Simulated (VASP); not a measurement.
# LiInPt in VASP: a series of runs

The runs below take LiInPt through single point, with PBEsol.

Program: VASP 6.6.1. These are calculated values, not measurements. Logs are shortened: lines on timing, memory, paths and dates and some standing lists are left out, and cuts for length are marked.

## (1) The cell of the first run

The structure is hexagonal, space group P-6m2 (No. 187). The conventional cell has a = 4.440 Å, b = 4.440 Å, c = 2.921 Å, α = 90.00°, β = 90.00°, γ = 120.00°. Li (site symmetry -6m2) has 3 Pt at 2.56 Å and 2 Li at 2.92 Å and 6 In at 2.95 Å within 3.4 Å. Within 3.8 Å of In (site symmetry -6m2) lie 2 In at 2.92 Å and 6 Pt at 2.95 Å and 6 Li at 2.95 Å. Pt (site symmetry -6m2) has 3 Li at 2.56 Å and 2 Pt at 2.92 Å and 6 In at 2.95 Å within 3.4 Å.

## (2) Single point, PBEsol

Input file INCAR:

```
PREC = Accurate
ENCUT = 520
EDIFF = 1E-6
ISMEAR = -1
SIGMA = 0.15
LREAL = F
LASPH = T
NELM = 60
ALGO = Normal
ISIF = 2
LWAVE = F
LCHARG = F
GGA = PS
NBANDS = 20
```

Input file KPOINTS:

```
regular mesh
0
Gamma
  9 9 12
```

Input file POSCAR:

```
LiInPt
1.0
    4.4398300000      0.0000000000      0.0000000000
   -2.2199200000      3.8450100000      0.0000000000
    0.0000000000      0.0000000000      2.9206000000
Li In Pt
1 1 1
Direct
    0.0000000000      0.0000000000      0.0000000000
    0.3333333333      0.6666666667      0.5000000000
    0.6666666667      0.3333333333      0.0000000000
```

Potentials or basis: VASP PAW PBE potentials, release 64 (Li_sv, In_d, Pt).

On the command line:

```console
cat potpaw_PBE.64/Li_sv/POTCAR potpaw_PBE.64/In_d/POTCAR potpaw_PBE.64/Pt/POTCAR > POTCAR
mpirun -np 1 vasp_std > vasp.out
```

OUTCAR:

```text
PREC = Accurate
   ENCUT = 520
   EDIFF = 1E-6
   ISMEAR = -1
   LREAL = F
   LASPH = T
   NELM = 60
   ISIF = 2
   GGA = PS

 ion  position               nearest neighbor table
   1  0.000  0.000  0.000-   3 2.56   3 2.56   3 2.56   2 2.95   2 2.95   2 2.95   2 2.95   2 2.95
                             2 2.95
   2  0.333  0.667  0.500-   3 2.95   3 2.95   1 2.95   1 2.95   1 2.95   1 2.95   3 2.95   3 2.95
                             3 2.95   3 2.95   1 2.95   1 2.95
   3  0.667  0.333  0.000-   1 2.56   1 2.56   1 2.56   2 2.95   2 2.95   2 2.95   2 2.95   2 2.95
                             2 2.95

  LATTYP: Found a hexagonal cell.
 ALAT       =     4.4398300000
 C/A-ratio  =     0.6578179795

  Lattice vectors:

 A1 = (   4.4398300000,   0.0000000000,   0.0000000000)
 A2 = (  -2.2199200000,   3.8450100000,   0.0000000000)
 A3 = (   0.0000000000,   0.0000000000,   2.9206000000)

Analysis of symmetry for initial positions (statically):
=====================================================================
 Subroutine PRICEL returns:
 Original cell was already a primitive cell.

 Routine SETGRP: Setting up the symmetry group for a
 hexagonal supercell.

 Subroutine GETGRP returns: Found 12 space group operations
 (whereof 12 operations were pure point group operations)
 out of a pool of 24 trial point group operations.

The static configuration has the point symmetry D_3h.

Analysis of symmetry for dynamics (positions and initial velocities):
=====================================================================
 Subroutine PRICEL returns:
 Original cell was already a primitive cell.

 Routine SETGRP: Setting up the symmetry group for a
 hexagonal supercell.

 Subroutine GETGRP returns: Found 12 space group operations
 (whereof 12 operations were pure point group operations)
 out of a pool of 24 trial point group operations.

The dynamic configuration has the point symmetry D_3h.

 Subroutine INISYM returns: Found 12 space group operations
 (whereof 12 operations are pure point group operations),
 and found     1 'primitive' translations

----------------------------------------------------------------------------------------

                                     Primitive cell

  volume of cell :      49.8581

  direct lattice vectors                    reciprocal lattice vectors
     4.439830000  0.000000000  0.000000000     0.225233849  0.130038966  0.000000000
    -2.219920000  3.845010000  0.000000000     0.000000000  0.260077347  0.000000000
     0.000000000  0.000000000  2.920600000     0.000000000  0.000000000  0.342395398

  length of vectors
     4.439830000  4.439836338  2.920600000     0.260077718  0.260077347  0.342395398

  position of ions in fractional coordinates (direct lattice)
     0.000000000  0.000000000  0.000000000
     0.333333333  0.666666667  0.500000000
     0.666666667  0.333333333  0.000000000

  ion indices of the primitive-cell ions
   primitive index   ion index
                 1           1
                 2           2
                 3           3

----------------------------------------------------------------------------------------

 KPOINTS: regular mesh

Automatic generation of k-mesh.
 Grid dimensions read from file:
 generate k-points for:    9    9   12

 Generating k-lattice:

  Cartesian coordinates                     Fractional coordinates (reciprocal lattice)
     0.025025983  0.014448774  0.000000000     0.111111111  0.000000000  0.000000000
     0.000000000  0.028897483  0.000000000     0.000000000  0.111111111  0.000000000
     0.000000000  0.000000000  0.028532950     0.000000000  0.000000000  0.083333333

  Length of vectors
     0.028897524  0.028897483  0.028532950

  Shift w.r.t. Gamma in fractional coordinates (k-lattice)
     0.000000000  0.000000000  0.000000000

 Subroutine IBZKPT returns following result:
 ===========================================

 Found     84 irreducible k-points:

 Following reciprocal coordinates:
            Coordinates               Weight
  0.000000  0.000000  0.000000      1.000000
  0.111111  0.000000  0.000000      6.000000
  0.222222  0.000000  0.000000      6.000000
  0.333333  0.000000  0.000000      6.000000
  0.444444  0.000000  0.000000      6.000000
  0.111111  0.111111  0.000000      6.000000
[... 16 lines left out ...]
  0.333333  0.222222  0.083333     24.000000
  0.333333  0.333333  0.083333      4.000000
 [... further k-points ...]
   k-points           NKPTS =     84   k-points in BZ     NKDIM =     84   number of bands    NBANDS=     20
   number of dos      NEDOS =    301   number of ions     NIONS =      3
   total plane-waves  NPLWV =  31104
   dimension x,y,z NGX =    36 NGY =   36 NGZ =   24
   dimension x,y,z NGXF=    72 NGYF=   72 NGZF=   48
   ions per type =               1   1   1
   NGX,Y,Z   is equivalent  to a cutoff of  13.48, 13.48, 13.66 a.u.
   NGXF,Y,Z  is equivalent  to a cutoff of  26.96, 26.96, 27.32 a.u.
 SYSTEM =  unknown system
   PREC   = accura    normal or accurate (medium, high low for compatibility)
   ISTART =      0    job   : 0-new  1-cont  2-samecut
   ICHARG =      2    charge: 1-file 2-atom 10-const
   ISPIN  =      1    spin polarized calculation?
   LNONCOLLINEAR =      F non collinear calculations
   LSORBIT =      F    spin-orbit coupling
   LASPH  =      T    aspherical Exc in radial PAW
   ENCUT  =  520.0 eV  38.22 Ry    6.18 a.u.   8.26  8.26  5.43*2*pi/ulx,y,z
   NELM   =     60;   NELMIN=  2; NELMDL= -5     # of ELM steps
   EDIFF  = 0.1E-05   stopping-criterion for ELM
   LREAL  =      F    real-space projection
   EDIFFG = 0.1E-04   stopping-criterion for IOM
   NSW    =      0    number of steps for IOM
   IBRION =     -1    ionic relax: 0-MD 1-quasi-New 2-CG
   NFREE  =      0    steps in history (QN), initial steepest desc. (CG)
   ISIF   =      2    stress and relaxation
   ISYM   =      2    0-nonsym 1-usesym 2-fastsym
   POTIM  = 0.5000    time-step for ionic-motion
   TEBEG  =    0.0;   TEEND  =   0.0 temperature during run
   PSTRESS=    0.0 pullay stress
   NELECT =      26.0000    total number of electrons
   NUPDOWN=      -1.0000    fix difference up-down
   EMIN   =  10.00;   EMAX   =-10.00  energy-range for DOS
   EFERMI =   0.00;   METHOD = LEGACY
   ISMEAR =    -1;   SIGMA  =   0.15  broadening in eV -4-tet -1-fermi 0-gaus
   EFERMI_NEDOS =   21; number of points for ismear=-14 and -15
   IALGO  =     38    algorithm
   IMIX   =      4    mixing-type and parameters
     AMIX     =   0.40;   BMIX     =  1.00
     AMIX_MAG =   1.60;   BMIX_MAG =  1.00
  volume/ion in A,a.u.               =      16.62       112.15
  Fermi-wavevector in a.u.,A,eV,Ry     =   1.317712  2.490115 23.624695  1.736366
  Thomas-Fermi vector in A             =   2.447734
   LORBIT       =      0    0 simple, 1 ext, 2 COOP (PROOUT), +10 PAW based schemes
   GGA     = PS    functional components
   LHFCALC =     F    Hartree Fock is set to
   AEXX    =    0.0000 exact exchange contribution
   IVDW    =     0    specifies the selected vdW correction
   LEPSILON=     F    determine dielectric tensor
   LRPA    =     F    only Hartree local field effects (RPA)
 non-spin polarized calculation
  energy-cutoff  :      520.00
  volume of cell :       49.86
 maximum number of plane-waves:      1361
 NGX is ok and might be reduce to    36
   NGX = 17   NGY = 17   NGZ = 11

 number of electron      26.0000000 magnetization

 Free energy of the ion-electron system (eV)
  ---------------------------------------------------
  ext. energy  EPLUGINS =         0.00000000
  ---------------------------------------------------
  free energy    TOTEN  =       -13.45762344 eV

  energy without entropy =      -13.39734276  energy(sigma->0) =      -13.42748310

 E-fermi :   7.8056     XC(G=0): -11.2209

 val. band max:        7.7987111939   @ k =   0.2222   0.1111   0.0833
 cond. band min:       7.8343136654   @ k =   0.3333   0.1111   0.1667
 fundamental gap:      0.0356024715
 Fermi energy:         7.8056053863

 k-point     1 :       0.0000    0.0000    0.0000
  band No.  band energies     occupation
      1     -37.3332      2.00000
      2      -7.1411      2.00000
      3      -6.6406      2.00000
      4      -6.6406      2.00000
      5      -6.4622      2.00000
      6      -6.4622      2.00000
[... 12 lines left out ...]
     19      15.7168      0.00000
     20      22.3120      0.00000

 k-point     2 :       0.1111    0.0000    0.0000
  band No.  band energies     occupation
      1     -37.3331      2.00000
      2      -7.1396      2.00000
      3      -6.6437      2.00000
      4      -6.6371      2.00000
      5      -6.4627      2.00000
      6      -6.4624      2.00000
[... 12 lines left out ...]
     19      15.9262      0.00000
     20      22.1610      0.00000

 k-point     3 :       0.2222    0.0000    0.0000
  band No.  band energies     occupation
      1     -37.3328      2.00000
      2      -7.1358      2.00000
      3      -6.6514      2.00000
      4      -6.6284      2.00000
      5      -6.4640      2.00000
      6      -6.4628      2.00000
[... 12 lines left out ...]
     19      16.6948      0.00000
     20      21.7729      0.00000

 k-point     4 :       0.3333    0.0000    0.0000
  band No.  band energies     occupation
      1     -37.3327      2.00000
      2      -7.1316      2.00000
      3      -6.6600      2.00000
      4      -6.6184      2.00000
      5      -6.4654      2.00000
      6      -6.4634      2.00000
[... 429 lines left out ...]
 k-point    23 :       0.3333    0.2222    0.0833
  band No.  band energies     occupation
      1     -37.3317      2.00000
      2      -7.0707      2.00000
      3      -6.6475      2.00000
      4      -6.6214      2.00000
      5      -6.4973      2.00000
      6      -6.4903      2.00000
[... 12 lines left out ...]
     19      19.3068      0.00000
     20      19.6285      0.00000

 k-point    24 :       0.3333    0.3333    0.0833
  band No.  band energies     occupation
      1     -37.3317      2.00000
      2      -7.0698      2.00000
      3      -6.6370      2.00000
      4      -6.6317      2.00000
      5      -6.4981      2.00000
      6      -6.4898      2.00000
[... 12 lines left out ...]
     19      19.4183      0.00000
     20      19.7307      0.00000

 [... further k-points ...]

------------------------ aborting loop because EDIFF is reached ----------------------------------------

  FORCE on cell =-STRESS in cart. coord.  units (eV):
  Direction    XX          YY          ZZ          XY          YZ          ZX
  --------------------------------------------------------------------------------------
  -------------------------------------------------------------------------------------
  Total       -1.3662721     -1.3662752     -2.2477924      0.0000018     -0.0000000      0.0000000
  in kB      -43.9047875    -43.9048887    -72.2322062      0.0000571     -0.0000000      0.0000000
  external PRESSURE =     -53.3472942 kB  Pullay stress =       0.0000000 kB

 VOLUME and BASIS-vectors are now :
 -----------------------------------------------------------------------------
  energy-cutoff  :      520.00
  volume of cell :       49.86
      direct lattice vectors                 reciprocal lattice vectors
     4.439830000  0.000000000  0.000000000     0.225233849  0.130038966  0.000000000
    -2.219920000  3.845010000  0.000000000     0.000000000  0.260077347  0.000000000
     0.000000000  0.000000000  2.920600000     0.000000000  0.000000000  0.342395398

 POSITION                                       TOTAL-FORCE (eV/Angst)
 -----------------------------------------------------------------------------------
      0.00000      0.00000      0.00000         0.000000      0.000000      0.000000
     -0.00000      2.56334      1.46030        -0.000000      0.000000      0.000000
      2.21991      1.28167      0.00000        -0.000000     -0.000000      0.000000
 -----------------------------------------------------------------------------------
    total drift:                                0.000001      0.000001     -0.000000

  FREE ENERGIE OF THE ION-ELECTRON SYSTEM (eV)
  ---------------------------------------------------
  free  energy   TOTEN  =       -13.4576234383 eV

  energy  without entropy=      -13.3973427633  energy(sigma->0) =      -13.42748310
```

It took 38 s on 1 thread of Intel Xeon 8481C, shared host; peak memory 0.25 GiB.

Results:

```yaml
Free_energy: -13.4576 eV
Band_gap_on_the_k_mesh: zero (bands 13 and 14 overlap by 4.70 eV)
```

Levels at points of the mesh, in eV from the Fermi level:
| k point | band 9 | band 10 | band 11 | band 12 | band 13 | band 14 | band 15 | band 16 | band 17 | band 18 |
| --- | --- | --- | --- | --- | --- | --- | --- | --- | --- | --- |
| (0.00, 0.00, 0.00) | -4.02 | -4.02 | -1.64 | -1.64 | 2.16 | 2.16 | 2.91 | 4.51 | 4.51 | 6.39 |
| (0.00, 0.00, 0.50) | -3.61 | -3.61 | -2.80 | -2.80 | 0.61 | 5.08 | 5.08 | 6.16 | 6.41 | 6.44 |

Caveat: the cutoff is under 1.25 times the usual one of these potentials, so pressure, stress and relaxed cells hold a basis-set (Pulay) error; the PAW data sets were made with another functional, which shifts forces and pressure a little; spin-orbit coupling is left out, which moves the levels of the heavy elements.

## (3) Single point, PBEsol

Input file INCAR:

```
PREC     = Accurate       # precision mode
ENCUT    = 520            # plane-wave cutoff, eV
EDIFF    = 1E-7           # SCF threshold, eV
ISMEAR   = -1             # smearing method
SIGMA    = 0.15           # smearing width, eV
LREAL    = False          # projectors in reciprocal space
LASPH    = True           # aspherical terms in the spheres
NELM     = 60             # most SCF steps
ALGO     = Normal         # electronic algorithm
ISIF     = 2              # what is computed and relaxed
LWAVE    = False          # write WAVECAR
LCHARG   = True           # write CHGCAR
GGA      = PS             # functional
LELF     = True           # ELF
LVHAR    = True         
NBANDS   = 20             # bands
```

Input file KPOINTS:

```
Automatic mesh
0
Gamma
  9 9 12
```

Input file POSCAR:

```
LiInPt
1.0
    4.4398300000     -0.0554978750      0.0000000000
   -2.2679826250      3.8727590000      0.0000000000
    0.0000000000      0.0000000000      2.9206000000
Li In Pt
1 1 1
Direct
    0.0000000000      0.0000000000      0.0000000000
    0.3333333333      0.6666666667      0.5000000000
    0.6666666667      0.3333333333      0.0000000000
```

Potentials or basis: VASP PAW PBE potentials, release 64 (Li_sv, In_d, Pt).

On the command line:

```console
cat potpaw_PBE.64/Li_sv/POTCAR potpaw_PBE.64/In_d/POTCAR potpaw_PBE.64/Pt/POTCAR > POTCAR
mpirun -np 1 vasp_std > vasp.out
```

It took 3.1 min on 1 thread of Intel Xeon 8481C, shared host; peak memory 0.43 GiB.

The run converged. Its results:

```yaml
Free_energy: -13.4530 eV
Largest_force: 0.038 eV/Å
Band_gap_on_the_k_mesh: zero (bands 13 and 14 overlap by 4.66 eV)
```

Forces on the atoms (eV/Å):
```
Li  -0.028 -0.001  0.000
In  -0.010  0.002  0.000
Pt   0.038 -0.001  0.000
```

Levels at points of the mesh, in eV from the Fermi level:
| k point | band 9 | band 10 | band 11 | band 12 | band 13 | band 14 | band 15 | band 16 | band 17 | band 18 |
| --- | --- | --- | --- | --- | --- | --- | --- | --- | --- | --- |
| (0.00, 0.00, 0.00) | -4.04 | -3.99 | -1.65 | -1.64 | 2.07 | 2.23 | 2.89 | 4.50 | 4.56 | 6.41 |
| (0.00, 0.00, 0.50) | -3.61 | -3.60 | -2.82 | -2.78 | 0.61 | 4.99 | 5.16 | 6.06 | 6.39 | 6.42 |

Caveat: the cutoff is under 1.25 times the usual one of these potentials, so pressure, stress and relaxed cells hold a basis-set (Pulay) error; the PAW data sets were made with another functional, which shifts forces and pressure a little; spin-orbit coupling is left out, which moves the levels of the heavy elements.

## (4) Single point, PBEsol

Input file INCAR:

```
SYSTEM = LiInPt
PREC = Accurate
ENCUT = 520
EDIFF = 1E-6
ISMEAR = -1
SIGMA = 0.15
LREAL = .False.
LASPH = .True.
NELM = 100
ALGO = Normal
ISIF = 2
LWAVE = .False.
LCHARG = .False.
GGA = PS
NBANDS = 20
```

Input file KPOINTS:

```
Automatic mesh
0
Gamma
  9 9 12
  0 0 0
```

Input file POSCAR:

```
LiInPt
1.0
    4.4398300000      0.0554978750      0.0000000000
   -2.1718573750      3.8172610000      0.0000000000
    0.0000000000      0.0000000000      2.9206000000
Li In Pt
1 1 1
Direct
    0.0000000000      0.0000000000      0.0000000000
    0.3333333333      0.6666666667      0.5000000000
    0.6666666667      0.3333333333      0.0000000000
```

On the command line:

```console
cat potpaw_PBE.64/Li_sv/POTCAR potpaw_PBE.64/In_d/POTCAR potpaw_PBE.64/Pt/POTCAR > POTCAR
mpirun -np 1 vasp_std > vasp.out
```

It took 2.5 min on 1 thread of Intel Xeon 8481C, shared host; peak memory 0.43 GiB.

It converged, with:

* Free energy: -13.4530 eV
* Largest force: 0.038 eV/Å
* Band gap on the k mesh: zero (bands 13 and 14 overlap by 4.66 eV)

Forces on the atoms (eV/Å):
```
Li   0.028 -0.001  0.000
In   0.010  0.002  0.000
Pt  -0.038 -0.001  0.000
```

Levels at points of the mesh, in eV from the Fermi level:
| k point | band 10 | band 11 | band 12 | band 13 | band 14 | band 15 | band 16 | band 17 |
| --- | --- | --- | --- | --- | --- | --- | --- | --- |
| (0.00, 0.00, 0.00) | -3.99 | -1.65 | -1.64 | 2.07 | 2.23 | 2.89 | 4.50 | 4.56 |
| (0.00, 0.00, 0.50) | -3.60 | -2.82 | -2.78 | 0.61 | 4.99 | 5.16 | 6.06 | 6.39 |

Caveat: the cutoff is under 1.25 times the usual one of these potentials, so pressure, stress and relaxed cells hold a basis-set (Pulay) error; the PAW data sets were made with another functional, which shifts forces and pressure a little; spin-orbit coupling is left out, which moves the levels of the heavy elements.

## (5) The runs side by side

```csv
cell,gap on the mesh (eV),largest force (eV/Å)
"a = 4.440, b = 4.440, c = 2.921 Å, angles 90.0, 90.0, 120.0°, 3 atoms",none,-
"a = 4.440, b = 4.488, c = 2.921 Å, angles 90.0, 90.0, 121.1°, 3 atoms",none,0.04
"a = 4.440, b = 4.392, c = 2.921 Å, angles 90.0, 90.0, 118.9°, 3 atoms",none,0.04
```

Alike in all rows: task single point; level PBEsol; potentials or basis VASP PAW PBE potentials, release 64 (Li_sv, In_d, Pt); no spin polarisation; k mesh 9 × 9 × 12; cutoff (eV) 520; smearing fermi-dirac 0.15 eV.

Caveats: the cutoff is under 1.25 times the usual one of these potentials, so pressure, stress and relaxed cells hold a basis-set (Pulay) error; the PAW data sets were made with another functional, which shifts forces and pressure a little; spin-orbit coupling is left out, which moves the levels of the heavy elements.

Total energies depend on the potentials used, so only differences within one code and one set of settings carry meaning.

The gap in the log of VASP goes by the Fermi energy; the results here count the filled bands.